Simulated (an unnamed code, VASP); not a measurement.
# Cross-check of MgBr2 between VASP and the unnamed code, part 2 of 2

Aim: how closely do two programs agree when they are given the same cell, functional and k mesh?  Other levels of theory on this material are compared in a session of their own.

VASP 6.6.1 and the unnamed code.

So far. Step 4 (Comparison): The forces differ by 4.6 meV/Å r.m.s., which is 1.9 % of the r.m.s. force of 0.24 eV/Å (both taken over all components). A gap on the mesh is an upper bound, since the band edges may lie between its points.

**5. VASP: single point, RPBE**

Level of this step: RPBE; plane waves and PAW (Br, Mg) (VASP).

A single point gives forces, pressure and levels at one fixed geometry, so differences don't come from the geometry; what else differs is listed under the comparison.

Contents of INCAR:

```
SYSTEM = MgBr2
PREC = Normal
ENCUT = 350
EDIFF = 1E-06
NELM = 120
ISMEAR = 0
SIGMA = 0.05
LREAL = .FALSE.
ALGO = Normal
GGA = RP
NBANDS = 14
LORBIT = 11
LWAVE = .FALSE.
LCHARG = .FALSE.
KPAR = 4
IDIPOL = 3
LDIPOL = .TRUE.
DIPOL = 0.5 0.5 0.5
LVHAR = .TRUE.
LVACPOTAV = .TRUE.
```

Contents of POSCAR:

```
MgBr2
1.0
    3.8100000000      0.0000000000      0.0000000000
   -1.9050000000      3.2995567880      0.0000000000
    0.0000000000      0.0000000000     18.1300000000
Br Mg
2 1
Direct
    0.3333333330      0.6666666670      0.5863210150
    0.6666666670      0.3333333330      0.4136789850
    0.0000000000      0.0000000000      0.5000000000
```

Contents of KPOINTS:

```
Automatic mesh
0
Gamma
9 9 1
0 0 0
```

Potentials, in the order of the species: Br and Mg (PBE family, release 64).

Started as:

```
$ mpirun -np 4 vasp_std
```

Numbers of over 12 decimals in the logs are rounded to 6 here.

What it wrote:

```text
[banner, memory and clock lines left out]
running    4 mpi-ranks, on    1 nodes
[...]
[... a notice as in an earlier step ...]

 LDA part: xc-table for (Slater+PW92), standard interpolation
 POSCAR, INCAR and KPOINTS ok, starting setup
[...]
entering main loop
       N       E                     dE             d eps       ncg     rms          rms(c)
DAV:   1     0.107068779364E+03    0.10707E+03   -0.42071E+03   336   0.597E+02
DAV:   3    -0.860732729402E+01   -0.13607E+02   -0.13536E+02   444   0.596E+01
DAV:   4    -0.888035376850E+01   -0.27303E+00   -0.27281E+00   426   0.102E+01
DAV:   5    -0.888432721330E+01   -0.39734E-02   -0.39720E-02   450   0.118E+00    0.387E+00
[...]
DAV:  14    -0.866338759774E+01   -0.19942E-04   -0.15256E-06   418   0.718E-03    0.234E-03
DAV:  15    -0.866340369399E+01   -0.16096E-04   -0.10255E-06   376   0.619E-03    0.218E-03
DAV:  16    -0.866340440314E+01   -0.70915E-06   -0.11232E-07   372   0.200E-03
 [... a notice as in an earlier step ...]

   1 F= -.86634044E+01 E0= -.86634044E+01  d E =-.864708E-15
```

Parts of OUTCAR (step 5):

```text
  Total        1.1884235      1.1884235     -0.1728689     -0.0000000      0.0000000      0.0000000
  in kB        8.3541724      8.3541724     -1.2152035     -0.0000000      0.0000000      0.0000000
  external PRESSURE =       5.1643804 kB  Pullay stress =       0.0000000 kB

 POSITION                                       TOTAL-FORCE (eV/Angst)
 -----------------------------------------------------------------------------------
     -0.00000      2.19970     10.63000         0.000000      0.000000     -0.050393
      1.90500      1.09985      7.50000         0.000000     -0.000000      0.050393
      0.00000      0.00000      9.06500        -0.000000      0.000000      0.000000
 -----------------------------------------------------------------------------------
    total drift:                               -0.000000      0.000000     -0.000000

  FREE ENERGIE OF THE ION-ELECTRON SYSTEM (eV)
  ---------------------------------------------------
  free  energy   TOTEN  =        -8.6634044031 eV

  energy  without entropy=       -8.6634044031  energy(sigma->0) =       -8.66340440

[... 2 parts as in an earlier step ...]

[... 1 further part left out ...]
[key lines of the parts left out:]
E-fermi :  -4.3378
```

**6. The unnamed code: single point, RPBE**

The same cell, functional, mesh and smearing now go to the unnamed code, which takes its cutoff from its data sets.

Contents of input.yaml:

```yaml
crystal:
  lattice:
    - [3.81, 0.0, 0.0]
    - [-1.905, 3.299556788, 0.0]
    - [0.0, 0.0, 18.13]
  atoms:
    - { symbol: Br, position: [0.333333333, 0.666666667, 0.586321015] }
    - { symbol: Br, position: [0.666666667, 0.333333333, 0.413678985] }
    - { symbol: Mg, position: [0.0, 0.0, 0.5] }
hamiltonian:
  xc: rpbe
  pseudopotentials: { kind: paw }
kpoints:
  mp_grid: { grid: [9, 9, 1] }
scf:
  occupations: { method: gaussian, width: 0.05 }
  n_extra_bands: 4
efield:
  axis: 3
  dipole_correction: true
  ramp_width: 0.04
output:
  forces: true
  eigenvalues: true
```

Started as:

```
$ dft run input.yaml --threads 2 --pin off --max-ram 4608MiB --backend cpu --events-out ev --progress --plain --runs-dir out
```

What it wrote:

```text
[...]
Crystal: 3 atoms, lattice volume = 227.918 Å³
Basis set: ecut = 420 eV, 4429 PW (Γ), exchange–correlation on 54×54×250 points (8 copies of the dense FFT grid, shifted against one another)
Bands: 16, of which v1, the nominal top of the filled ones, is band 12 counted from 1 (11 counted from 0)
Symmetry: 6 space group operations
[...]
k-point 0: bands = [... 8 lower, -4.0048, -4.0048, -3.7324, -3.7324, 1.1247, 2.4452, 3.2054, 3.2201]
  k-point 1: bands = [... 8 lower, -4.2405, -4.1171, -4.1003, -3.7777, 1.5458, 2.8594, 3.3535, 3.4066]
  k-point 2: bands = [... 8 lower, -4.8008, -4.3604, -4.2755, -3.9113, 2.2601, 3.0869, 3.5623, 4.0048]
  k-point 11: bands = [... 8 lower, -6.0360, -5.5169, -4.4960, -4.4958, 2.5504, 4.1415, 4.1416, 6.0013]
[key lines of the parts left out:]
SCF converged after 7 iterations
Free energy (F): -7510.052462 eV
Fermi energy:    -1.303685 eV
Dipole field:    D = -0.000101 V/Å  (p = -0.000127 e·Å, saw-weighted, corrected)
Work function:   Φ+ = 4.7764 eV   Φ− = 4.7746 eV
```

Run time: 2.2 s. Hardware: 2 threads of Intel Xeon at 2.60GHz (Ice Lake), shared host; peak memory 0.45 GiB.

**7. Side by side**

What differs besides the data sets and the points named for the pairs above, as far as they apply: VASP leaves aspherical gradient terms in its spheres out (LASPH is not set), the unnamed code keeps them. Total energies have different zeros and are not compared.

Compared:

| quantity | unnamed code | VASP | difference |
| --- | --- | --- | --- |
| gap on the k mesh (eV) | 4.857 | 4.841 | +0.016 |

Forces (eV/Å; atoms numbered as in POSCAR):

| atom | unnamed code x, y, z | VASP x, y, z |
| --- | --- | --- |
| Br1 | 0.000, 0.000, -0.030 | 0.000, 0.000, -0.050 |
| Br2 | 0.000, 0.000, 0.030 | 0.000, 0.000, 0.050 |
| Mg3 | 0.000, 0.000, 0.000 | 0.000, 0.000, 0.000 |

The forces differ by 9.5 meV/Å r.m.s., which is 40.1 % of the r.m.s. force of 0.02 eV/Å (both taken over all components). A gap on the mesh is an upper bound, since the band edges may lie between its points.

**8. What came out**

| Property | Result |
| --- | --- |
| r.m.s. force difference (single point, LDA) | 1.9 % of the r.m.s. force |
| difference in gap on the k mesh (single point, RPBE) | 0.016 eV |
| r.m.s. force difference (single point, RPBE) | 9.5 meV/Å |

The r.m.s. force difference is 9.5 meV/Å (single point, RPBE), within the 12 meV/Å picked in this series as the mark of a large difference. 6 further runs of this series are not shown here. How closely two codes agree says nothing of how well the functional describes the real material.

[Lines on the potential files, build, host, timing and source positions are cut from VASP's logs without a mark.]

[Logs are printed without paths, hosts, clocks, repeated set-up lines and the standing remarks that a program may print on its own settings, such as how far it seeks lower states.]

[Hosts, paths, dates, database ids (printed as entryN), source tags and the programs' standing remarks are cut or masked in the printed files.]
